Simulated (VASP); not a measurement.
# ZrTi (P-6m2) in VASP: notebook

The runs below take ZrTi through single point, with r2SCAN+D3(BJ).

Everything below comes from runs of VASP 6.6.1. Logs are shortened: lines on timing, memory, paths and dates and some standing lists are left out, and cuts for length are marked.

## 1. The cell of the first run

The structure is hexagonal, space group P-6m2 (No. 187). The conventional cell has a = 3.150 Å, b = 3.150 Å, c = 4.985 Å, α = 90.00°, β = 90.00°, γ = 120.00°. Zr (site symmetry -6m2) has 6 Ti at 3.09 Å and 6 Zr at 3.15 Å within 4.1 Å. Ti (site symmetry -6m2) has 6 Zr at 3.09 Å and 6 Ti at 3.15 Å within 4.1 Å.

## 2. Single point, r2SCAN+D3(BJ)

POSCAR reads:

```
ZrTi
1.0
    3.1499065075      0.0000000000      0.0000000000
   -1.5749532538      2.7278992737      0.0000000000
    0.0000000000      0.0000000000      4.9852174122
Zr Ti
1 1
Direct
    0.0000000000      0.0000000000      0.0000000000
    0.3333333333      0.6666666667      0.5000000000
```

INCAR.step1 reads:

```
SYSTEM = ZrTi
PREC     = Accurate       ! precision mode
ENCUT    = 520            ! plane-wave cutoff, eV
ISMEAR   = -1             ! smearing method
SIGMA    = 0.05           ! smearing width, eV
LREAL    = .False.        ! projectors in reciprocal space
LASPH    = .True.         ! aspherical terms in the spheres
NELM     = 60             ! most SCF steps
NBANDS   = 19             ! bands
GGA      = PE             ! functional
ALGO     = Normal         ! electronic algorithm
EDIFF    = 1E-4           ! SCF threshold, eV
LWAVE    = .True.         ! write WAVECAR
LCHARG   = .False.        ! write CHGCAR
```

INCAR.step2 reads:

```
SYSTEM = ZrTi
PREC     = Accurate       ! precision mode
ENCUT    = 520            ! plane-wave cutoff, eV
EDIFF    = 1E-6           ! SCF threshold, eV
ISMEAR   = -1             ! smearing method
SIGMA    = 0.05           ! smearing width, eV
LREAL    = .False.        ! projectors in reciprocal space
LASPH    = .True.         ! aspherical terms in the spheres
NELM     = 60             ! most SCF steps
ALGO     = Normal         ! electronic algorithm
ISIF     = 2              ! what is computed and relaxed
LWAVE    = .False.        ! write WAVECAR
LCHARG   = .False.        ! write CHGCAR
METAGGA  = R2SCAN         ! meta-GGA
LMIXTAU  = .True.       
IVDW     = 12             ! dispersion correction
VDW_S6   = 1.0          
VDW_S8   = 0.78981345   
VDW_A1   = 0.49484001   
VDW_A2   = 5.73083694   
NBANDS   = 19             ! bands
ISTART   = 1
```

KPOINTS reads:

```
regular mesh
0
Gamma
  11 11 6
  0 0 0
```

Potentials or basis: VASP PAW PBE potentials, release 64 (Zr_sv, Ti_sv).

Launch:

```console
> cat potpaw_PBE.64/Zr_sv/POTCAR potpaw_PBE.64/Ti_sv/POTCAR > POTCAR
> cp INCAR.step1 INCAR
> mpirun -np 1 vasp_std > vasp.out
> cp INCAR.step2 INCAR
> mpirun -np 1 vasp_std > vasp.out
```

OUTCAR:

```text
SYSTEM = ZrTi
   PREC = Accurate
   ENCUT = 520
   EDIFF = 1E-6
   ISMEAR = -1
   LREAL = .False.
   LASPH = .True.
   NELM = 60
   ISIF = 2
   METAGGA = R2SCAN
   IVDW = 12
   ISTART = 1
 IVDW          = 12

 ion  position               nearest neighbor table
   1  0.000  0.000  0.000-   2 3.09   2 3.09   2 3.09   2 3.09   2 3.09   2 3.09
   2  0.333  0.667  0.500-   1 3.09   1 3.09   1 3.09   1 3.09   1 3.09   1 3.09

  LATTYP: Found a hexagonal cell.
 ALAT       =     3.1499065075
 C/A-ratio  =     1.5826556758

  Lattice vectors:

 A1 = (   3.1499065075,   0.0000000000,   0.0000000000)
 A2 = (  -1.5749532538,   2.7278992737,   0.0000000000)
 A3 = (   0.0000000000,   0.0000000000,   4.9852174122)

Analysis of symmetry for initial positions (statically):
=====================================================================
 Subroutine PRICEL returns:
 Original cell was already a primitive cell.

 Routine SETGRP: Setting up the symmetry group for a
 hexagonal supercell.

 Subroutine GETGRP returns: Found 12 space group operations
 (whereof 12 operations were pure point group operations)
 out of a pool of 24 trial point group operations.

The static configuration has the point symmetry D_3h.

Analysis of symmetry for dynamics (positions and initial velocities):
=====================================================================
 Subroutine PRICEL returns:
 Original cell was already a primitive cell.

 Routine SETGRP: Setting up the symmetry group for a
 hexagonal supercell.

 Subroutine GETGRP returns: Found 12 space group operations
 (whereof 12 operations were pure point group operations)
 out of a pool of 24 trial point group operations.

The dynamic configuration has the point symmetry D_3h.

 Subroutine INISYM returns: Found 12 space group operations
 (whereof 12 operations are pure point group operations),
 and found     1 'primitive' translations

----------------------------------------------------------------------------------------

                                     Primitive cell

  volume of cell :      42.8361

  direct lattice vectors                    reciprocal lattice vectors
     3.149906507  0.000000000  0.000000000     0.317469740  0.183291225  0.000000000
    -1.574953254  2.727899274  0.000000000     0.000000000  0.366582450  0.000000000
     0.000000000  0.000000000  4.985217412     0.000000000  0.000000000  0.200593057

  length of vectors
     3.149906507  3.149906697  4.985217412     0.366582472  0.366582450  0.200593057

  position of ions in fractional coordinates (direct lattice)
     0.000000000  0.000000000  0.000000000
     0.333333333  0.666666667  0.500000000

  ion indices of the primitive-cell ions
   primitive index   ion index
                 1           1
                 2           2

----------------------------------------------------------------------------------------

 KPOINTS: regular mesh

Automatic generation of k-mesh.
 Grid dimensions read from file:
 generate k-points for:   11   11    6

 Generating k-lattice:

  Cartesian coordinates                     Fractional coordinates (reciprocal lattice)
     0.028860885  0.016662839  0.000000000     0.090909091  0.000000000  0.000000000
     0.000000000  0.033325677  0.000000000     0.000000000  0.090909091  0.000000000
     0.000000000  0.000000000  0.033432176     0.000000000  0.000000000  0.166666667

  Length of vectors
     0.033325679  0.033325677  0.033432176

  Shift w.r.t. Gamma in fractional coordinates (k-lattice)
     0.000000000  0.000000000  0.000000000

 Subroutine IBZKPT returns following result:
 ===========================================

 Found     64 irreducible k-points:

 Following reciprocal coordinates:
            Coordinates               Weight
  0.000000  0.000000  0.000000      1.000000
  0.090909  0.000000  0.000000      6.000000
  0.181818  0.000000  0.000000      6.000000
  0.272727  0.000000  0.000000      6.000000
  0.363636  0.000000  0.000000      6.000000
  0.454545 -0.000000  0.000000      6.000000
[... 16 lines left out ...]
  0.090909  0.090909  0.166667     12.000000
  0.181818  0.090909  0.166667     24.000000
 [... further k-points ...]
   k-points           NKPTS =     64   k-points in BZ     NKDIM =     64   number of bands    NBANDS=     19
   number of dos      NEDOS =    301   number of ions     NIONS =      2
   total plane-waves  NPLWV =  23040
   dimension x,y,z NGX =    24 NGY =   24 NGZ =   40
   dimension x,y,z NGXF=    48 NGYF=   48 NGZF=   80
   ions per type =               1   1
   NGX,Y,Z   is equivalent  to a cutoff of  12.67, 12.67, 13.34 a.u.
   NGXF,Y,Z  is equivalent  to a cutoff of  25.33, 25.33, 26.68 a.u.
 SYSTEM =  ZrTi
   PREC   = accura    normal or accurate (medium, high low for compatibility)
   ISTART =      1    job   : 0-new  1-cont  2-samecut
   ICHARG =      0    charge: 1-file 2-atom 10-const
   ISPIN  =      1    spin polarized calculation?
   LNONCOLLINEAR =      F non collinear calculations
   LSORBIT =      F    spin-orbit coupling
   LASPH  =      T    aspherical Exc in radial PAW
   ENCUT  =  520.0 eV  38.22 Ry    6.18 a.u.   5.86  5.86  9.27*2*pi/ulx,y,z
   NELM   =     60;   NELMIN=  2; NELMDL=  0     # of ELM steps
   EDIFF  = 0.1E-05   stopping-criterion for ELM
   LREAL  =      F    real-space projection
   EDIFFG = 0.1E-04   stopping-criterion for IOM
   NSW    =      0    number of steps for IOM
   IBRION =     -1    ionic relax: 0-MD 1-quasi-New 2-CG
   NFREE  =      0    steps in history (QN), initial steepest desc. (CG)
   ISIF   =      2    stress and relaxation
   ISYM   =      2    0-nonsym 1-usesym 2-fastsym
   POTIM  = 0.5000    time-step for ionic-motion
   TEBEG  =    0.0;   TEEND  =   0.0 temperature during run
   PSTRESS=    0.0 pullay stress
   NELECT =      24.0000    total number of electrons
   NUPDOWN=      -1.0000    fix difference up-down
   EMIN   =  10.00;   EMAX   =-10.00  energy-range for DOS
   EFERMI =   0.00;   METHOD = LEGACY
   ISMEAR =    -1;   SIGMA  =   0.05  broadening in eV -4-tet -1-fermi 0-gaus
   EFERMI_NEDOS =   21; number of points for ismear=-14 and -15
   IALGO  =     38    algorithm
   IMIX   =      4    mixing-type and parameters
     AMIX     =   0.40;   BMIX     =  1.00
     AMIX_MAG =   1.60;   BMIX_MAG =  1.00
  volume/ion in A,a.u.               =      21.42       144.54
  Fermi-wavevector in a.u.,A,eV,Ry     =   1.349611  2.550395 24.782322  1.821449
  Thomas-Fermi vector in A             =   2.477183
   LORBIT       =      0    0 simple, 1 ext, 2 COOP (PROOUT), +10 PAW based schemes
   METAGGA = R2SCAN    functional components
   LHFCALC =     F    Hartree Fock is set to
   AEXX    =    0.0000 exact exchange contribution
   IVDW    =    12    specifies the selected vdW correction
   LEPSILON=     F    determine dielectric tensor
   LRPA    =     F    only Hartree local field effects (RPA)
 non-spin polarized calculation
  energy-cutoff  :      520.00
  volume of cell :       42.84
 maximum number of plane-waves:      1182
 NGX is ok and might be reduce to    24
   NGX = 11   NGY = 11   NGZ = 19

 number of electron      24.0000000 magnetization

 Free energy of the ion-electron system (eV)
  ---------------------------------------------------
  ext. energy  EPLUGINS =         0.00000000
  ---------------------------------------------------
  free energy    TOTEN  =       -35.51956208 eV

  energy without entropy =      -35.50372430  energy(sigma->0) =      -35.51164319

 E-fermi :   8.1570     XC(G=0): -11.8788

 val. band max:        8.1344357583   @ k =   0.0000   0.0000   0.3333
 cond. band min:       8.1660109027   @ k =   0.2727   0.2727   0.5000
 fundamental gap:      0.0315751444
 Fermi energy:         8.1569849998

 k-point     1 :       0.0000    0.0000    0.0000
  band No.  band energies     occupation
      1     -51.3300      2.00000
      2     -42.1870      2.00000
      3     -26.5780      2.00000
      4     -26.3599      2.00000
      5     -26.3599      2.00000
      6     -19.5704      2.00000
[... 11 lines left out ...]
     18       9.8369      0.00000
     19      12.5098      0.00000

 k-point     2 :       0.0909    0.0000    0.0000
  band No.  band energies     occupation
      1     -51.3276      2.00000
      2     -42.1774      2.00000
      3     -26.5743      2.00000
      4     -26.3792      2.00000
      5     -26.3645      2.00000
      6     -19.5607      2.00000
[... 11 lines left out ...]
     18       9.9747      0.00000
     19      12.5391      0.00000

 k-point     3 :       0.1818    0.0000    0.0000
  band No.  band energies     occupation
      1     -51.3209      2.00000
      2     -42.1514      2.00000
      3     -26.5645      2.00000
      4     -26.4308      2.00000
      5     -26.3768      2.00000
      6     -19.5346      2.00000
[... 11 lines left out ...]
     18      10.6141      0.00000
     19      12.5987      0.00000

 k-point     4 :       0.2727    0.0000    0.0000
  band No.  band energies     occupation
      1     -51.3121      2.00000
      2     -42.1170      2.00000
      3     -26.5515      2.00000
      4     -26.4978      2.00000
      5     -26.3928      2.00000
      6     -19.5798      2.00000
[... 11 lines left out ...]
     18      11.6314      0.00000
     19      12.6467      0.00000

 k-point     5 :       0.3636    0.0000    0.0000
  band No.  band energies     occupation
      1     -51.3041      2.00000
      2     -42.0852      2.00000
      3     -26.5590      2.00000
      4     -26.5397      2.00000
      5     -26.4075      2.00000
      6     -19.8052      2.00000
[... 11 lines left out ...]
     18      12.6706      0.00000
     19      12.8620      0.00000
[... 334 lines left out ...]
      2     -42.0853      2.00000
      3     -26.5599      2.00000
      4     -26.5395      2.00000
      5     -26.4074      2.00000
      6     -19.8032      2.00000
[... 11 lines left out ...]
     18      12.2627      0.00000
     19      13.0066      0.00000

 k-point    22 :       0.4545   -0.0000    0.1667
  band No.  band energies     occupation
      1     -51.2993      2.00000
      2     -42.0662      2.00000
      3     -26.5960      2.00000
      4     -26.5332      2.00000
      5     -26.4161      2.00000
      6     -19.9338      2.00000
[... 11 lines left out ...]
     18      12.2747      0.00000
     19      13.9083      0.00000

 k-point    23 :       0.0909    0.0909    0.1667
  band No.  band energies     occupation
      1     -51.3230      2.00000
      2     -42.1597      2.00000
      3     -26.5650      2.00000
      4     -26.4137      2.00000
      5     -26.3740      2.00000
      6     -19.5492      2.00000
[... 11 lines left out ...]
     18      10.5811      0.00000
     19      12.4994      0.00000

 k-point    24 :       0.1818    0.0909    0.1667
  band No.  band energies     occupation
      1     -51.3152      2.00000
      2     -42.1295      2.00000
      3     -26.5547      2.00000
      4     -26.4703      2.00000
      5     -26.3911      2.00000
      6     -19.5169      2.00000
[... 11 lines left out ...]
     18      11.3885      0.00000
     19      12.4385      0.00000

 [... further k-points ...]

------------------------ aborting loop because EDIFF is reached ----------------------------------------

 Edisp (eV)   -0.50216

 E8    (eV) :    -0.2017

  FORCE on cell =-STRESS in cart. coord.  units (eV):
  Direction    XX          YY          ZZ          XY          YZ          ZX
  --------------------------------------------------------------------------------------
  -------------------------------------------------------------------------------------
  Total      -1.52560    -1.52560    -1.70248     0.00000     0.00000     0.00000
  in kB     -57.06110   -57.06111   -63.67706     0.00000     0.00000     0.00000
  external pressure =      -59.27 kB  Pullay stress =        0.00 kB

 VOLUME and BASIS-vectors are now :
 -----------------------------------------------------------------------------
  energy-cutoff  :      520.00
  volume of cell :       42.84
      direct lattice vectors                 reciprocal lattice vectors
     3.149906507  0.000000000  0.000000000     0.317469740  0.183291225  0.000000000
    -1.574953254  2.727899274  0.000000000     0.000000000  0.366582450  0.000000000
     0.000000000  0.000000000  4.985217412     0.000000000  0.000000000  0.200593057

 POSITION                                       TOTAL-FORCE (eV/Angst)
 -----------------------------------------------------------------------------------
      0.00000      0.00000      0.00000        -0.000000     -0.000000      0.000000
     -0.00000      1.81860      2.49261         0.000000      0.000000      0.000000
 -----------------------------------------------------------------------------------
    total drift:                                0.000000     -0.000000     -0.000000

  FREE ENERGIE OF THE ION-ELECTRON SYSTEM (eV)
  ---------------------------------------------------
  free  energy   TOTEN  =       -36.0217232832 eV

  energy  without entropy=      -36.0058855038  energy(sigma->0) =      -36.01380439
```

It took 2.2 min on 1 thread of Intel Xeon Platinum 8488C (Sapphire Rapids), shared host; peak memory 0.21 GiB.

Results:

```
Free energy                : -36.0217 eV
Pressure                   : -5.9 GPa
Band gap on the k mesh     : zero (band 12 reaches 8.97 eV, above the bottom of band 13 at 7.83 eV)
Dispersion energy per atom : -0.251 eV
```

Caveat: the PAW data sets were made with another functional, which shifts forces and pressure a little; pairwise dispersion overbinds metals, which lowers pressure and volume.

## 3. Single point, r2SCAN+D3(BJ)

This run uses another cell than the first one, of 22.04 Å³/atom, 1.029 times its volume.

POSCAR reads:

```
ZrTi
1.0
    3.1799074227      0.0000000000      0.0000000000
   -1.5899537114      2.7538808305      0.0000000000
    0.0000000000      0.0000000000      5.0326985310
Zr Ti
1 1
Direct
    0.0000000000      0.0000000000      0.0000000000
    0.3333333333      0.6666666667      0.5000000000
```

INCAR.step1 reads:

```
PREC     = Accurate       # precision mode
ENCUT    = 520            # plane-wave cutoff, eV
ISMEAR   = -1             # smearing method
SIGMA    = 0.05           # smearing width, eV
LREAL    = False          # projectors in reciprocal space
LASPH    = True           # aspherical terms in the spheres
NELM     = 100            # most SCF steps
NBANDS   = 19             # bands
GGA      = PE             # functional
ALGO     = Normal         # electronic algorithm
EDIFF    = 1E-4           # SCF threshold, eV
LWAVE    = True           # write WAVECAR
LCHARG   = False          # write CHGCAR
```

INCAR.step2 reads:

```
PREC     = Accurate       # precision mode
ENCUT    = 520            # plane-wave cutoff, eV
EDIFF    = 1E-6           # SCF threshold, eV
ISMEAR   = -1             # smearing method
SIGMA    = 0.05           # smearing width, eV
LREAL    = False          # projectors in reciprocal space
LASPH    = True           # aspherical terms in the spheres
NELM     = 100            # most SCF steps
ALGO     = Normal         # electronic algorithm
ISIF     = 2              # what is computed and relaxed
LWAVE    = False          # write WAVECAR
LCHARG   = False          # write CHGCAR
METAGGA  = R2SCAN         # meta-GGA
LMIXTAU  = True         
IVDW     = 12             # dispersion correction
VDW_S6   = 1.0          
VDW_S8   = 0.78981345   
VDW_A1   = 0.49484001   
VDW_A2   = 5.73083694   
NBANDS   = 19             # bands
ISTART   = 1
```

KPOINTS reads:

```
Automatic mesh
0
Gamma
  11 11 6
```

Potentials or basis: VASP PAW PBE potentials, release 64 (Zr_sv, Ti_sv).

Launch:

```console
> cat potpaw_PBE.64/Zr_sv/POTCAR potpaw_PBE.64/Ti_sv/POTCAR > POTCAR
> cp INCAR.step1 INCAR
> mpirun -np 1 vasp_std > vasp.out
> cp INCAR.step2 INCAR
> mpirun -np 1 vasp_std > vasp.out
```

Run time: 2.3 min. Hardware: 1 thread of Intel Xeon Platinum 8488C (Sapphire Rapids), shared host; peak memory 0.21 GiB.

Results (log left out):

| Property | Result |
| --- | --- |
| Free energy | -35.9675 eV |
| Pressure | -8.2 GPa |
| Band gap on the k mesh | zero (band 12 reaches 8.66 eV, above the bottom of band 13 at 7.53 eV) |
| Dispersion energy per atom | -0.244 eV |

Stress tensor (GPa, compression positive):
```
-7.95  0.00  0.00
 0.00 -7.95  0.00
 0.00  0.00 -8.62
```

Levels at points of the mesh, in eV from the Fermi level:
| k point | band 9 | band 10 | band 11 | band 12 | band 13 | band 14 | band 15 | band 16 |
| --- | --- | --- | --- | --- | --- | --- | --- | --- |
| (0.00, 0.00, 0.00) | -6.06 | -2.81 | 0.67 | 0.79 | 0.79 | 0.94 | 1.57 | 1.57 |
| (0.00, 0.00, 0.50) | -4.37 | -4.20 | 0.06 | 0.08 | 0.69 | 0.69 | 0.83 | 0.83 |

Caveat: the PAW data sets were made with another functional, which shifts forces and pressure a little; pairwise dispersion overbinds metals, which lowers pressure and volume.
